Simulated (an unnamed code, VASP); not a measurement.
# Cross-check of CuF2 (CuF2 monolayer) between VASP and the unnamed code, part 3 of 3

Wanted: the spread between two codes on one cell, functional and k mesh. The cell is taken from a series of runs on this material, whose earlier steps may have relaxed, scaled, displaced or heated it; both programs get it as it stands.

VASP 6.6.1 and the unnamed code.

So far: The structure; the unnamed code: single point, LDA, DFT+U; VASP: single point, LDA, DFT+U; Comparison.

## Step 5: unnamed code: single point, LDA, DFT+U

Level of this step: the unnamed code beside VASP: Kohn-Sham DFT, plane waves, LDA, DFT+U (unnamed code).

With cell and atoms fixed, the geometry can't cause a difference; cores, projectors, grids and the points listed under the comparison can.

The cell is taken from a series of runs on this material, whose earlier steps may have relaxed, scaled, displaced or heated it; both programs get it as it stands.

Input file input.yaml:

```yaml
crystal:
  lattice:
    - [3.732798, 3.732798, 0.0]
    - [0.0, 7.465596, 0.0]
    - [0.0, 0.0, 15.0]
  atoms:
    - { symbol: Cu, position: [0.0, 0.0, 0.5], spin: 1.0 }
    - { symbol: Cu, position: [0.0, 0.5, 0.5], spin: -1.0 }
    - { symbol: F, position: [0.5, 0.75, 0.5] }
    - { symbol: F, position: [0.5, 0.25, 0.5] }
    - { symbol: F, position: [0.0, 0.25, 0.5] }
    - { symbol: F, position: [0.0, 0.75, 0.5] }
magnetization:
  spin_polarized: true
kpoints:
  mp_grid: { grid: [9, 9, 1] }
hamiltonian:
  xc: lda
  hubbard:
    sites:
      - { species: Cu, l: d, u_eff: 9.0 }
      - { site: 0, l: d, u_eff: 9.0, starting_ns: [{ spin: up, occupation_matrix: cu1_major }, { spin: down, occupation_matrix: cu1_minor }] }
      - { site: 1, l: d, u_eff: 9.0, starting_ns: [{ spin: up, occupation_matrix: cu1_minor }, { spin: down, occupation_matrix: cu1_major }] }
    projectors: ortho-atomic
    occupation_matrices:
      cu1_major:
        matrix:
          - [0.988, 0.0, 0.0, 0.0, 0.0]
          - [0.0, 0.996, 0.0, 0.0, 0.0]
          - [0.0, 0.0, 0.996, 0.0, 0.0]
          - [0.0, 0.0, 0.0, 0.992, 0.0]
          - [0.0, 0.0, 0.0, 0.0, 0.995]
      cu1_minor:
        matrix:
          - [0.987, 0.0, 0.0, 0.0, 0.0]
          - [0.0, 0.997, 0.0, 0.0, 0.0]
          - [0.0, 0.0, 0.997, 0.0, 0.0]
          - [0.0, 0.0, 0.0, 0.207, 0.0]
          - [0.0, 0.0, 0.0, 0.0, 0.996]
scf:
  occupations: { method: fermi_dirac, width: 0.05 }
output:
  eigenvalues: true
```

Command:

```bash
dft run input.yaml --threads 4 --pin off --max-ram 8192MiB --backend cpu --events-out ev --progress --plain --runs-dir out
```

Numbers of over 12 decimals in the logs are rounded to 6 here.

What it wrote:

```text
[...]
Crystal: 6 atoms, lattice volume = 418.013 Å³
Basis set: ecut = 420 eV, 8171 PW (Γ)
Bands: 41, of which v1, the nominal top of the filled ones, is band 33 counted from 1 (32 counted from 0)
Symmetry: 16 space group operations
[...]
k-points: 15 of 81
[...]
Starting moments: Σ|m| = 2 μB on 2 of 6 sites
[...]
k-point 1 ↑: bands = [... 29 lower, -6.8234, -6.7951, -6.7883, -6.1369, -2.4374, -0.7139, 1.3270, 2.0932, ... 4 higher]
  k-point 2 ↑: bands = [... 29 lower, -6.9467, -6.8115, -6.6828, -6.2395, -2.5701, -0.3922, 1.4642, 2.2995, ... 4 higher]
  k-point 14 ↓: bands = [... 29 lower, -6.8122, -6.7992, -6.6903, -6.6228, -3.2986, 1.7872, 2.0097, 2.4681, ... 4 higher]
Occupation matrices written to <dir>
[key lines of the parts left out:]
SCF converged after 15 iterations
Magnetization: 0.0000 μB (33.0000 up, 33.0000 down)
Free energy (F): -16280.003143 eV
Fermi energy:    -4.703105 eV
```

Wall time 5.6 s (4 threads of Arm Neoverse V2, shared host); peak memory 0.97 GiB.

## Step 6: VASP: single point, LDA, DFT+U

The same cell, functional (in two slightly different forms), mesh and smearing now go to VASP, with its own data sets and cutoff.

Input file INCAR:

```
SYSTEM = CuF2
PREC = Accurate
ENCUT = 520
EDIFF = 1E-06
NELM = 200
ISMEAR = -1
SIGMA = 0.05
LREAL = .FALSE.
ALGO = Normal
GGA = PW92
NBANDS = 34
ISPIN = 2
MAGMOM = 0.76 -0.76 -0 0 -0 0
LDAU = .TRUE.
LDAUTYPE = 2
LDAUL = 2 -1
LDAUU = 9 0
LDAUJ = 0 0
LDAUPRINT = 1
LASPH = .TRUE.
LMAXMIX = 4
LORBIT = 11
LWAVE = .FALSE.
LCHARG = .FALSE.
ISIF = 2
GGA_COMPAT = .FALSE.
KPAR = 2
```

Input file POSCAR:

```
CuF2
1.0
    3.7327980000      3.7327980000      0.0000000000
    0.0000000000      7.4655960000      0.0000000000
    0.0000000000      0.0000000000     15.0000000000
Cu F
2 4
Direct
    0.0000000000      0.0000000000      0.5000000000
    0.0000000000      0.5000000000      0.5000000000
    0.5000000000      0.7500000000      0.5000000000
    0.5000000000      0.2500000000      0.5000000000
    0.0000000000      0.2500000000      0.5000000000
    0.0000000000      0.7500000000      0.5000000000
```

Input file KPOINTS:

```
Automatic mesh
0
Gamma
9 9 1
0 0 0
```

The projector-augmented-wave data sets are Cu and F (LDA family, release 64).

Command:

```bash
mpirun -np 2 vasp_std
```

What it wrote:

```text
[banner, memory and clock lines left out]
running    2 mpi-ranks, on    1 nodes
[...]
[... a notice as in an earlier step ...]

 LDA part: xc-table for (Slater(with rela. corr.)+PW92), standard interpolation
 POSCAR, INCAR and KPOINTS ok, starting setup
[...]
entering main loop
       N       E                     dE             d eps       ncg     rms          rms(c)
DAV:   1     0.546054516438E+03    0.54605E+03   -0.19449E+04  2040   0.121E+03
DAV:   2     0.830582373803E+02   -0.46300E+03   -0.42051E+03  2654   0.312E+02
DAV:   3    -0.194645094662E+02   -0.10252E+03   -0.99824E+02  2476   0.177E+02
DAV:   4    -0.242400153260E+02   -0.47755E+01   -0.47661E+01  2644   0.526E+01
[...]
DAV:  23    -0.228901923479E+02   -0.50278E-05   -0.19207E-07  1438   0.433E-03    0.372E-04
DAV:  24    -0.228901954752E+02   -0.31273E-05   -0.15074E-07  1368   0.258E-03    0.322E-04
DAV:  25    -0.228901961192E+02   -0.64398E-06   -0.49015E-08  1460   0.184E-03
   1 F= -.22890196E+02 E0= -.22890196E+02  d E =-.281957E-10  mag=    -0.0000
```

From OUTCAR (step 6):

```text
  Total       -6.1534172     -6.1534172     -0.1682172      0.0000000      0.0000000     -0.0000000
  in kB      -23.5850451    -23.5850451     -0.6447493      0.0000000      0.0000000     -0.0000000
  external PRESSURE =     -15.9382798 kB  Pullay stress =       0.0000000 kB

 POSITION                                       TOTAL-FORCE (eV/Angst)
 -----------------------------------------------------------------------------------
      0.00000      0.00000      7.50000         0.000000     -0.000000     -0.000000
      0.00000      3.73280      7.50000         0.000000     -0.000000     -0.000000
      1.86640      7.46560      7.50000         0.000000      0.000000      0.000000
      1.86640      3.73280      7.50000        -0.000000     -0.000000     -0.000000
      0.00000      1.86640      7.50000        -0.000000     -0.000000      0.000000
      0.00000      5.59920      7.50000        -0.000000     -0.000000     -0.000000
 -----------------------------------------------------------------------------------
    total drift:                                0.000000      0.000000      0.000000

  FREE ENERGIE OF THE ION-ELECTRON SYSTEM (eV)
  ---------------------------------------------------
  free  energy   TOTEN  =       -22.8901961192 eV

  energy  without entropy=      -22.8901961191  energy(sigma->0) =      -22.89019612

 magnetization (x)
# of ion       s       p       d       tot
------------------------------------------
    1       -0.008  -0.005   0.837   0.824
    2        0.008   0.005  -0.837  -0.824
    3        0.000   0.000   0.000   0.000
    4        0.000   0.000   0.000   0.000
    5        0.000   0.000   0.000   0.000
    6        0.000   0.000   0.000   0.000
--------------------------------------------------
tot          0.000   0.000   0.000   0.000

[... 1 part as in an earlier step ...]

[... 2 further parts left out ...]
[key lines of the parts left out:]
E-fermi :  -5.5582
```

## Step 7: Differences

Compared:

| quantity | unnamed code | VASP | difference |
| --- | --- | --- | --- |
| gap on the k mesh (eV) | 2.800 | 3.491 | -0.691 |
| moment on Cu1 (μB) | 0.76 | 0.82 | -0.07 |
| moment on Cu2 (μB) | -0.76 | -0.82 | +0.07 |

A gap on the mesh is an upper bound, since the band edges may lie between its points.

## Step 8: What came out

* difference in total moment (single point, LDA, DFT+U): 0 μB
* difference in gap on the k mesh (single point, LDA, DFT+U): -0.69 eV

In words: The difference in gap on the k mesh is -0.69 eV (single point, LDA, DFT+U). What causes the difference of the single point, LDA, DFT+U pair stays open here. How closely two codes agree says nothing of how well the functional describes the real material.

[Lines on the potential files, build, host, timing and source positions are cut from VASP's logs without a mark.]

[Logs are printed without paths, hosts, clocks, repeated set-up lines and the standing remarks that a program may print on its own settings, such as how far it seeks lower states.]

[Hosts, paths, dates, database ids (printed as entryN), source tags and the programs' standing remarks are cut or masked in the printed files.]
